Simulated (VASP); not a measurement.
# Ta₂N: thermal expansion

Ta₂N, P-3m1 (no. 164), 225 atoms in the cell. PBE, molecular dynamics; PAW potentials Ta, N (PBE set).

Ensemble: NpT; Forces from: machine-learned force field; Force field trained on: 18 atoms, 3x2x3 mesh; Temperatures (K): 125, 250, 375, 500.

## Input

INCAR.step1:
```
SYSTEM = Ta2N
IBRION = 0 ; ISIF = 3
ISYM = 0 ; LANGEVIN_GAMMA = 5 5
LANGEVIN_GAMMA_L = 5 ; MDALGO = 3
ML_LMLFF = .TRUE. ; ML_MODE = run
ML_OUTBLOCK = 10 ; NSW = 15000
PMASS = 500 ; POTIM = 1.0
RANDOM_SEED = 799411 0 0 ; TEBEG = 125
TEEND = 125
```

INCAR.step2, as INCAR.step1 but for:
```
- TEBEG = 125
- TEEND = 125
+ TEBEG = 250
+ TEEND = 250
```

INCAR.step3 to INCAR.step4 change the same tags again: TEBEG = 375, 500; TEEND = 375, 500.

KPOINTS:
```
k-points
0
Gamma
  1 1 1
```

POSCAR.step1:
```
Ta2N
1.0
   15.5643075300      0.0000000000      0.0000000000
   -7.7821537650     13.4790857130      0.0000000000
    0.0000000000      0.0000000000     14.6095230000
Ta N
150 75
Direct
    0.0666666667      0.1333333333      0.0849036667
    0.0666666667      0.1333333333      0.4182370000
    0.0666666667      0.1333333333      0.7515703333
    0.0666666667      0.3333333333      0.0849036667
    0.0666666667      0.3333333333      0.4182370000
    0.0666666667      0.3333333333      0.7515703333
    0.0666666667      0.5333333333      0.0849036667
    0.0666666667      0.5333333333      0.4182370000
    0.0666666667      0.5333333333      0.7515703333
    0.0666666667      0.7333333333      0.0849036667
    0.0666666667      0.7333333333      0.4182370000
    0.0666666667      0.7333333333      0.7515703333
    0.0666666667      0.9333333333      0.0849036667
    0.0666666667      0.9333333333      0.4182370000
    0.0666666667      0.9333333333      0.7515703333
    0.2666666667      0.1333333333      0.0849036667
    0.2666666667      0.1333333333      0.4182370000
    0.2666666667      0.1333333333      0.7515703333
    0.2666666667      0.3333333333      0.0849036667
    0.2666666667      0.3333333333      0.4182370000
    0.2666666667      0.3333333333      0.7515703333
    0.2666666667      0.5333333333      0.0849036667
    0.2666666667      0.5333333333      0.4182370000
    0.2666666667      0.5333333333      0.7515703333
    0.2666666667      0.7333333333      0.0849036667
    0.2666666667      0.7333333333      0.4182370000
    0.2666666667      0.7333333333      0.7515703333
    0.2666666667      0.9333333333      0.0849036667
    0.2666666667      0.9333333333      0.4182370000
    0.2666666667      0.9333333333      0.7515703333
    0.4666666667      0.1333333333      0.0849036667
    0.4666666667      0.1333333333      0.4182370000
    0.4666666667      0.1333333333      0.7515703333
    0.4666666667      0.3333333333      0.0849036667
    0.4666666667      0.3333333333      0.4182370000
    0.4666666667      0.3333333333      0.7515703333
    0.4666666667      0.5333333333      0.0849036667
    0.4666666667      0.5333333333      0.4182370000
    0.4666666667      0.5333333333      0.7515703333
    0.4666666667      0.7333333333      0.0849036667
    0.4666666667      0.7333333333      0.4182370000
    0.4666666667      0.7333333333      0.7515703333
    0.4666666667      0.9333333333      0.0849036667
    0.4666666667      0.9333333333      0.4182370000
    0.4666666667      0.9333333333      0.7515703333
    0.6666666667      0.1333333333      0.0849036667
    0.6666666667      0.1333333333      0.4182370000
    0.6666666667      0.1333333333      0.7515703333
    0.6666666667      0.3333333333      0.0849036667
    0.6666666667      0.3333333333      0.4182370000
    0.6666666667      0.3333333333      0.7515703333
    0.6666666667      0.5333333333      0.0849036667
    0.6666666667      0.5333333333      0.4182370000
    0.6666666667      0.5333333333      0.7515703333
    0.6666666667      0.7333333333      0.0849036667
    0.6666666667      0.7333333333      0.4182370000
    0.6666666667      0.7333333333      0.7515703333
    0.6666666667      0.9333333333      0.0849036667
    0.6666666667      0.9333333333      0.4182370000
    0.6666666667      0.9333333333      0.7515703333
    0.8666666667      0.1333333333      0.0849036667
    0.8666666667      0.1333333333      0.4182370000
    0.8666666667      0.1333333333      0.7515703333
    0.8666666667      0.3333333333      0.0849036667
    0.8666666667      0.3333333333      0.4182370000
    0.8666666667      0.3333333333      0.7515703333
    0.8666666667      0.5333333333      0.0849036667
    0.8666666667      0.5333333333      0.4182370000
    0.8666666667      0.5333333333      0.7515703333
[... 104 lines left out ...]
    0.2000000000      0.4000000000      0.6666666667
    0.2000000000      0.6000000000      0.0000000000
    0.2000000000      0.6000000000      0.3333333333
    0.2000000000      0.6000000000      0.6666666667
    0.2000000000      0.8000000000      0.0000000000
    0.2000000000      0.8000000000      0.3333333333
    0.2000000000      0.8000000000      0.6666666667
    0.4000000000      0.0000000000      0.0000000000
    0.4000000000      0.0000000000      0.3333333333
    0.4000000000      0.0000000000      0.6666666667
    0.4000000000      0.2000000000      0.0000000000
    0.4000000000      0.2000000000      0.3333333333
    0.4000000000      0.2000000000      0.6666666667
    0.4000000000      0.4000000000      0.0000000000
    0.4000000000      0.4000000000      0.3333333333
    0.4000000000      0.4000000000      0.6666666667
    0.4000000000      0.6000000000      0.0000000000
    0.4000000000      0.6000000000      0.3333333333
    0.4000000000      0.6000000000      0.6666666667
    0.4000000000      0.8000000000      0.0000000000
    0.4000000000      0.8000000000      0.3333333333
    0.4000000000      0.8000000000      0.6666666667
    0.6000000000      0.0000000000      0.0000000000
    0.6000000000      0.0000000000      0.3333333333
    0.6000000000      0.0000000000      0.6666666667
    0.6000000000      0.2000000000      0.0000000000
    0.6000000000      0.2000000000      0.3333333333
    0.6000000000      0.2000000000      0.6666666667
    0.6000000000      0.4000000000      0.0000000000
    0.6000000000      0.4000000000      0.3333333333
    0.6000000000      0.4000000000      0.6666666667
    0.6000000000      0.6000000000      0.0000000000
    0.6000000000      0.6000000000      0.3333333333
    0.6000000000      0.6000000000      0.6666666667
    0.6000000000      0.8000000000      0.0000000000
    0.6000000000      0.8000000000      0.3333333333
    0.6000000000      0.8000000000      0.6666666667
    0.8000000000      0.0000000000      0.0000000000
    0.8000000000      0.0000000000      0.3333333333
    0.8000000000      0.0000000000      0.6666666667
    0.8000000000      0.2000000000      0.0000000000
    0.8000000000      0.2000000000      0.3333333333
    0.8000000000      0.2000000000      0.6666666667
    0.8000000000      0.4000000000      0.0000000000
    0.8000000000      0.4000000000      0.3333333333
    0.8000000000      0.4000000000      0.6666666667
    0.8000000000      0.6000000000      0.0000000000
    0.8000000000      0.6000000000      0.3333333333
    0.8000000000      0.6000000000      0.6666666667
    0.8000000000      0.8000000000      0.0000000000
    0.8000000000      0.8000000000      0.3333333333
    0.8000000000      0.8000000000      0.6666666667
```

Commands (each step's output is kept before the next begins):
```
cat potpaw_PBE.64/Ta/POTCAR potpaw_PBE.64/N/POTCAR > POTCAR
cp ../ML_FF ML_FF
cp INCAR.step1 INCAR
cp POSCAR.step1 POSCAR
mpirun -np 8 vasp_std > vasp.out
cp CONTCAR POSCAR
cp ../ML_FF ML_FF
cp INCAR.step2 INCAR
mpirun -np 8 vasp_std > vasp.out
cp CONTCAR POSCAR
cp ../ML_FF ML_FF
cp INCAR.step3 INCAR
mpirun -np 8 vasp_std > vasp.out
cp CONTCAR POSCAR
cp ../ML_FF ML_FF
cp INCAR.step4 INCAR
mpirun -np 8 vasp_std > vasp.out
```

## Result

- Volume expansion (1/K): 0.0000234
- Heat capacity at constant pressure (kB/atom): 3.07

Averages by temperature:

| Temperature (K) | Volume (Å³/atom) | ± (Å³/atom) | Enthalpy less the first (meV/atom) | Mean square amplitude (Å²) | State |
|---|---|---|---|---|---|
| 125 | 13.538 | 0.001 | 0.0 | 0.0042 | solid |
| 250 | 13.577 | 0.001 | 32.8 | 0.0084 | solid |
| 375 | 13.617 | 0.002 | 65.8 | 0.0127 | solid |
| 500 | 13.658 | 0.003 | 99.3 | 0.0172 | solid |

REPORT:
```
MDALGO =   3
        LANGEVIN_GAMMA =     5.000    5.000
      LANGEVIN_GAMMA_L =     5.000
               SCALING =       0
                 CNEXP =     9.000   14.000
                 PMASS =   500.00000
   LATTICE_CONSTRAINTS =   T T T (X,Y,Z) = 9 degree(s) of freedom
           RANDOM_SEED =            799411                0                0

   original number of atomic DOF:        675
   number of independent constraints:      0
   number of active DOF:                 675

  Atomic velocities initialized by STEP_tb

  Lattice velocities initialized by STEP_tb

========================================
         MD step No.      10
========================================

   p_b>      0.000     -9.894      5.143     -4.750

   t_b>    500.000    503.673    490.091    503.495

  >Energies
                    E_tot             E_pot             E_kin               EPS                ES
   e_b>   -0.25619979E+04   -0.25768367E+04    0.14838720E+02    0.00000000E+00    0.00000000E+00

           RANDOM_SEED =            799411            15048                0

[... steps left out ...]

========================================
         MD step No.   15000
========================================

   p_b>      0.000    -15.498      5.355    -10.143

   t_b>    500.000    529.804    541.697    529.961

  >Energies
                    E_tot             E_pot             E_kin               EPS                ES
   e_b>   -0.25573287E+04   -0.25729475E+04    0.15618718E+02    0.00000000E+00    0.00000000E+00

           RANDOM_SEED =            799411           521368               20
```

REPORT.step1:
```
MDALGO =   3
        LANGEVIN_GAMMA =     5.000    5.000
      LANGEVIN_GAMMA_L =     5.000
               SCALING =       0
                 CNEXP =     9.000   14.000
                 PMASS =   500.00000
   LATTICE_CONSTRAINTS =   T T T (X,Y,Z) = 9 degree(s) of freedom
           RANDOM_SEED =            799411                0                0

   original number of atomic DOF:        675
   number of independent constraints:      0
   number of active DOF:                 675

  Atomic velocities initialized by STEP_tb

  Lattice velocities initialized by STEP_tb

========================================
         MD step No.      10
========================================

   p_b>      0.000    -18.607      1.025    -17.582

   t_b>    125.000     98.340    186.767     99.504

  >Energies
                    E_tot             E_pot             E_kin               EPS                ES
   e_b>   -0.25844016E+04   -0.25873341E+04    0.29325156E+01    0.00000000E+00    0.00000000E+00

           RANDOM_SEED =            799411            15048                0

[... steps left out ...]

========================================
         MD step No.   15000
========================================

   p_b>      0.000     -7.612      1.311     -6.301

   t_b>    125.000    128.899    140.677    129.054

  >Energies
                    E_tot             E_pot             E_kin               EPS                ES
   e_b>   -0.25808290E+04   -0.25846324E+04    0.38034170E+01    0.00000000E+00    0.00000000E+00

           RANDOM_SEED =            799411           521368               20
```

REPORT.step2:
```
MDALGO =   3
        LANGEVIN_GAMMA =     5.000    5.000
      LANGEVIN_GAMMA_L =     5.000
               SCALING =       0
                 CNEXP =     9.000   14.000
                 PMASS =   500.00000
   LATTICE_CONSTRAINTS =   T T T (X,Y,Z) = 9 degree(s) of freedom
           RANDOM_SEED =            799411                0                0

   original number of atomic DOF:        675
   number of independent constraints:      0
   number of active DOF:                 675

  Atomic velocities initialized by STEP_tb

  Lattice velocities initialized by STEP_tb

========================================
         MD step No.      10
========================================

   p_b>      0.000     -3.992      2.416     -1.576

   t_b>    250.000    233.898    242.708    234.014

  >Energies
                    E_tot             E_pot             E_kin               EPS                ES
   e_b>   -0.25771208E+04   -0.25840175E+04    0.68967295E+01    0.00000000E+00    0.00000000E+00

           RANDOM_SEED =            799411            15048                0

[... steps left out ...]

========================================
         MD step No.   15000
========================================

   p_b>      0.000    -10.508      2.641     -7.867

   t_b>    250.000    260.205    280.528    260.473

  >Energies
                    E_tot             E_pot             E_kin               EPS                ES
   e_b>   -0.25732054E+04   -0.25808819E+04    0.76765122E+01    0.00000000E+00    0.00000000E+00

           RANDOM_SEED =            799411           521368               20
```

REPORT.step3:
```
MDALGO =   3
        LANGEVIN_GAMMA =     5.000    5.000
      LANGEVIN_GAMMA_L =     5.000
               SCALING =       0
                 CNEXP =     9.000   14.000
                 PMASS =   500.00000
   LATTICE_CONSTRAINTS =   T T T (X,Y,Z) = 9 degree(s) of freedom
           RANDOM_SEED =            799411                0                0

   original number of atomic DOF:        675
   number of independent constraints:      0
   number of active DOF:                 675

  Atomic velocities initialized by STEP_tb

  Lattice velocities initialized by STEP_tb

========================================
         MD step No.      10
========================================

   p_b>      0.000     -7.052      3.788     -3.265

   t_b>    375.000    368.959    366.519    368.927

  >Energies
                    E_tot             E_pot             E_kin               EPS                ES
   e_b>   -0.25696177E+04   -0.25804905E+04    0.10872822E+02    0.00000000E+00    0.00000000E+00

           RANDOM_SEED =            799411            15048                0

[... steps left out ...]

========================================
         MD step No.   15000
========================================

   p_b>      0.000    -13.033      3.997     -9.036

   t_b>    375.000    394.602    416.723    394.893

  >Energies
                    E_tot             E_pot             E_kin               EPS                ES
   e_b>   -0.25653484E+04   -0.25769865E+04    0.11638079E+02    0.00000000E+00    0.00000000E+00

           RANDOM_SEED =            799411           521368               20
```

OSZICAR:
```
10 T=   503. E= -.25619979E+04 F= -.25768367E+04 E0= -.25768367E+04  EK= 0.14839E+02 SP= 0.00E+00 SK= 0.00E+00
     20 T=   441. E= -.25623671E+04 F= -.25753664E+04 E0= -.25753664E+04  EK= 0.12999E+02 SP= 0.00E+00 SK= 0.00E+00
     30 T=   459. E= -.25627451E+04 F= -.25762669E+04 E0= -.25762669E+04  EK= 0.13522E+02 SP= 0.00E+00 SK= 0.00E+00
     40 T=   470. E= -.25621703E+04 F= -.25760088E+04 E0= -.25760088E+04  EK= 0.13839E+02 SP= 0.00E+00 SK= 0.00E+00
     50 T=   432. E= -.25615558E+04 F= -.25742808E+04 E0= -.25742808E+04  EK= 0.12725E+02 SP= 0.00E+00 SK= 0.00E+00
     60 T=   441. E= -.25614189E+04 F= -.25744012E+04 E0= -.25744012E+04  EK= 0.12982E+02 SP= 0.00E+00 SK= 0.00E+00
     70 T=   456. E= -.25610701E+04 F= -.25745174E+04 E0= -.25745174E+04  EK= 0.13447E+02 SP= 0.00E+00 SK= 0.00E+00
     80 T=   407. E= -.25613417E+04 F= -.25733427E+04 E0= -.25733427E+04  EK= 0.12001E+02 SP= 0.00E+00 SK= 0.00E+00
     90 T=   421. E= -.25613848E+04 F= -.25737808E+04 E0= -.25737808E+04  EK= 0.12396E+02 SP= 0.00E+00 SK= 0.00E+00
    100 T=   435. E= -.25609061E+04 F= -.25737279E+04 E0= -.25737279E+04  EK= 0.12822E+02 SP= 0.00E+00 SK= 0.00E+00
[... left out ...]
  12690 T=   493. E= -.25589956E+04 F= -.25735321E+04 E0= -.25735321E+04  EK= 0.14537E+02 SP= 0.00E+00 SK= 0.00E+00
  13080 T=   497. E= -.25583563E+04 F= -.25730087E+04 E0= -.25730087E+04  EK= 0.14652E+02 SP= 0.00E+00 SK= 0.00E+00
  13460 T=   527. E= -.25579462E+04 F= -.25734763E+04 E0= -.25734763E+04  EK= 0.15530E+02 SP= 0.00E+00 SK= 0.00E+00
  13850 T=   477. E= -.25610048E+04 F= -.25750675E+04 E0= -.25750675E+04  EK= 0.14063E+02 SP= 0.00E+00 SK= 0.00E+00
  14230 T=   467. E= -.25601827E+04 F= -.25739491E+04 E0= -.25739491E+04  EK= 0.13766E+02 SP= 0.00E+00 SK= 0.00E+00
  14620 T=   489. E= -.25586312E+04 F= -.25730399E+04 E0= -.25730399E+04  EK= 0.14409E+02 SP= 0.00E+00 SK= 0.00E+00
  15000 T=   530. E= -.25573287E+04 F= -.25729475E+04 E0= -.25729475E+04  EK= 0.15619E+02 SP= 0.00E+00 SK= 0.00E+00
```

OSZICAR.step1:
```
10 T=   100. E= -.25844016E+04 F= -.25873341E+04 E0= -.25873341E+04  EK= 0.29325E+01 SP= 0.00E+00 SK= 0.00E+00
     20 T=    74. E= -.25843957E+04 F= -.25865802E+04 E0= -.25865802E+04  EK= 0.21845E+01 SP= 0.00E+00 SK= 0.00E+00
     30 T=    90. E= -.25843023E+04 F= -.25869570E+04 E0= -.25869570E+04  EK= 0.26547E+01 SP= 0.00E+00 SK= 0.00E+00
     40 T=    70. E= -.25841186E+04 F= -.25861704E+04 E0= -.25861704E+04  EK= 0.20518E+01 SP= 0.00E+00 SK= 0.00E+00
     50 T=    50. E= -.25838625E+04 F= -.25853471E+04 E0= -.25853471E+04  EK= 0.14846E+01 SP= 0.00E+00 SK= 0.00E+00
     60 T=    69. E= -.25835886E+04 F= -.25856368E+04 E0= -.25856368E+04  EK= 0.20482E+01 SP= 0.00E+00 SK= 0.00E+00
     70 T=    68. E= -.25833999E+04 F= -.25854141E+04 E0= -.25854141E+04  EK= 0.20142E+01 SP= 0.00E+00 SK= 0.00E+00
     80 T=    66. E= -.25832670E+04 F= -.25852117E+04 E0= -.25852117E+04  EK= 0.19447E+01 SP= 0.00E+00 SK= 0.00E+00
     90 T=    88. E= -.25831751E+04 F= -.25857755E+04 E0= -.25857755E+04  EK= 0.26005E+01 SP= 0.00E+00 SK= 0.00E+00
    100 T=    90. E= -.25830509E+04 F= -.25857097E+04 E0= -.25857097E+04  EK= 0.26588E+01 SP= 0.00E+00 SK= 0.00E+00
[... left out ...]
  12690 T=   120. E= -.25811164E+04 F= -.25846410E+04 E0= -.25846410E+04  EK= 0.35246E+01 SP= 0.00E+00 SK= 0.00E+00
  13080 T=   121. E= -.25809589E+04 F= -.25845332E+04 E0= -.25845332E+04  EK= 0.35743E+01 SP= 0.00E+00 SK= 0.00E+00
  13460 T=   132. E= -.25809554E+04 F= -.25848388E+04 E0= -.25848388E+04  EK= 0.38834E+01 SP= 0.00E+00 SK= 0.00E+00
  13850 T=   122. E= -.25814747E+04 F= -.25850562E+04 E0= -.25850562E+04  EK= 0.35816E+01 SP= 0.00E+00 SK= 0.00E+00
  14230 T=   120. E= -.25813626E+04 F= -.25848853E+04 E0= -.25848853E+04  EK= 0.35227E+01 SP= 0.00E+00 SK= 0.00E+00
  14620 T=   115. E= -.25810950E+04 F= -.25844854E+04 E0= -.25844854E+04  EK= 0.33904E+01 SP= 0.00E+00 SK= 0.00E+00
  15000 T=   129. E= -.25808290E+04 F= -.25846324E+04 E0= -.25846324E+04  EK= 0.38034E+01 SP= 0.00E+00 SK= 0.00E+00
```

OSZICAR.step2:
```
10 T=   234. E= -.25771208E+04 F= -.25840175E+04 E0= -.25840175E+04  EK= 0.68967E+01 SP= 0.00E+00 SK= 0.00E+00
     20 T=   193. E= -.25772289E+04 F= -.25829221E+04 E0= -.25829221E+04  EK= 0.56932E+01 SP= 0.00E+00 SK= 0.00E+00
     30 T=   210. E= -.25772915E+04 F= -.25834911E+04 E0= -.25834911E+04  EK= 0.61997E+01 SP= 0.00E+00 SK= 0.00E+00
     40 T=   203. E= -.25769473E+04 F= -.25829268E+04 E0= -.25829268E+04  EK= 0.59794E+01 SP= 0.00E+00 SK= 0.00E+00
     50 T=   176. E= -.25765619E+04 F= -.25817387E+04 E0= -.25817387E+04  EK= 0.51768E+01 SP= 0.00E+00 SK= 0.00E+00
     60 T=   190. E= -.25763550E+04 F= -.25819434E+04 E0= -.25819434E+04  EK= 0.55884E+01 SP= 0.00E+00 SK= 0.00E+00
     70 T=   196. E= -.25761109E+04 F= -.25818856E+04 E0= -.25818856E+04  EK= 0.57747E+01 SP= 0.00E+00 SK= 0.00E+00
     80 T=   178. E= -.25760888E+04 F= -.25813233E+04 E0= -.25813233E+04  EK= 0.52346E+01 SP= 0.00E+00 SK= 0.00E+00
     90 T=   192. E= -.25760524E+04 F= -.25817226E+04 E0= -.25817226E+04  EK= 0.56702E+01 SP= 0.00E+00 SK= 0.00E+00
    100 T=   206. E= -.25758220E+04 F= -.25818824E+04 E0= -.25818824E+04  EK= 0.60605E+01 SP= 0.00E+00 SK= 0.00E+00
[... left out ...]
  12690 T=   242. E= -.25737111E+04 F= -.25808573E+04 E0= -.25808573E+04  EK= 0.71462E+01 SP= 0.00E+00 SK= 0.00E+00
  13080 T=   245. E= -.25734644E+04 F= -.25806818E+04 E0= -.25806818E+04  EK= 0.72174E+01 SP= 0.00E+00 SK= 0.00E+00
  13460 T=   261. E= -.25735386E+04 F= -.25812331E+04 E0= -.25812331E+04  EK= 0.76945E+01 SP= 0.00E+00 SK= 0.00E+00
  13850 T=   243. E= -.25746007E+04 F= -.25817668E+04 E0= -.25817668E+04  EK= 0.71661E+01 SP= 0.00E+00 SK= 0.00E+00
  14230 T=   236. E= -.25744085E+04 F= -.25813597E+04 E0= -.25813597E+04  EK= 0.69512E+01 SP= 0.00E+00 SK= 0.00E+00
  14620 T=   234. E= -.25737664E+04 F= -.25806518E+04 E0= -.25806518E+04  EK= 0.68853E+01 SP= 0.00E+00 SK= 0.00E+00
  15000 T=   260. E= -.25732054E+04 F= -.25808819E+04 E0= -.25808819E+04  EK= 0.76765E+01 SP= 0.00E+00 SK= 0.00E+00
```

OSZICAR.step3:
```
10 T=   369. E= -.25696177E+04 F= -.25804905E+04 E0= -.25804905E+04  EK= 0.10873E+02 SP= 0.00E+00 SK= 0.00E+00
     20 T=   315. E= -.25698553E+04 F= -.25791381E+04 E0= -.25791381E+04  EK= 0.92828E+01 SP= 0.00E+00 SK= 0.00E+00
     30 T=   334. E= -.25700629E+04 F= -.25799039E+04 E0= -.25799039E+04  EK= 0.98410E+01 SP= 0.00E+00 SK= 0.00E+00
     40 T=   337. E= -.25695860E+04 F= -.25795237E+04 E0= -.25795237E+04  EK= 0.99377E+01 SP= 0.00E+00 SK= 0.00E+00
     50 T=   303. E= -.25690932E+04 F= -.25780320E+04 E0= -.25780320E+04  EK= 0.89388E+01 SP= 0.00E+00 SK= 0.00E+00
     60 T=   314. E= -.25689237E+04 F= -.25781674E+04 E0= -.25781674E+04  EK= 0.92437E+01 SP= 0.00E+00 SK= 0.00E+00
     70 T=   325. E= -.25686119E+04 F= -.25782015E+04 E0= -.25782015E+04  EK= 0.95896E+01 SP= 0.00E+00 SK= 0.00E+00
     80 T=   293. E= -.25687323E+04 F= -.25773586E+04 E0= -.25773586E+04  EK= 0.86262E+01 SP= 0.00E+00 SK= 0.00E+00
     90 T=   305. E= -.25687517E+04 F= -.25777295E+04 E0= -.25777295E+04  EK= 0.89778E+01 SP= 0.00E+00 SK= 0.00E+00
    100 T=   321. E= -.25684094E+04 F= -.25778726E+04 E0= -.25778726E+04  EK= 0.94632E+01 SP= 0.00E+00 SK= 0.00E+00
[... left out ...]
  12690 T=   368. E= -.25663680E+04 F= -.25772232E+04 E0= -.25772232E+04  EK= 0.10855E+02 SP= 0.00E+00 SK= 0.00E+00
  13080 T=   370. E= -.25659612E+04 F= -.25768712E+04 E0= -.25768712E+04  EK= 0.10910E+02 SP= 0.00E+00 SK= 0.00E+00
  13460 T=   392. E= -.25658737E+04 F= -.25774218E+04 E0= -.25774218E+04  EK= 0.11548E+02 SP= 0.00E+00 SK= 0.00E+00
  13850 T=   362. E= -.25677823E+04 F= -.25784475E+04 E0= -.25784475E+04  EK= 0.10665E+02 SP= 0.00E+00 SK= 0.00E+00
  14230 T=   350. E= -.25674053E+04 F= -.25777183E+04 E0= -.25777183E+04  EK= 0.10313E+02 SP= 0.00E+00 SK= 0.00E+00
  14620 T=   360. E= -.25662292E+04 F= -.25768531E+04 E0= -.25768531E+04  EK= 0.10624E+02 SP= 0.00E+00 SK= 0.00E+00
  15000 T=   395. E= -.25653484E+04 F= -.25769865E+04 E0= -.25769865E+04  EK= 0.11638E+02 SP= 0.00E+00 SK= 0.00E+00
```

Limits: the forces come from a machine-learned force field (ML_FF) trained on 18 atoms, 3x2x3 mesh in a run that isn't shown, not from a calculation at each step; the nuclei move classically, so the heat capacity stays near 3 kB and the expansion is too large well below the Debye temperature.

VASP 6.6.1 took 371 s on 8 cores (AMD EPYC 9R45 (Zen 5)), a shared host.
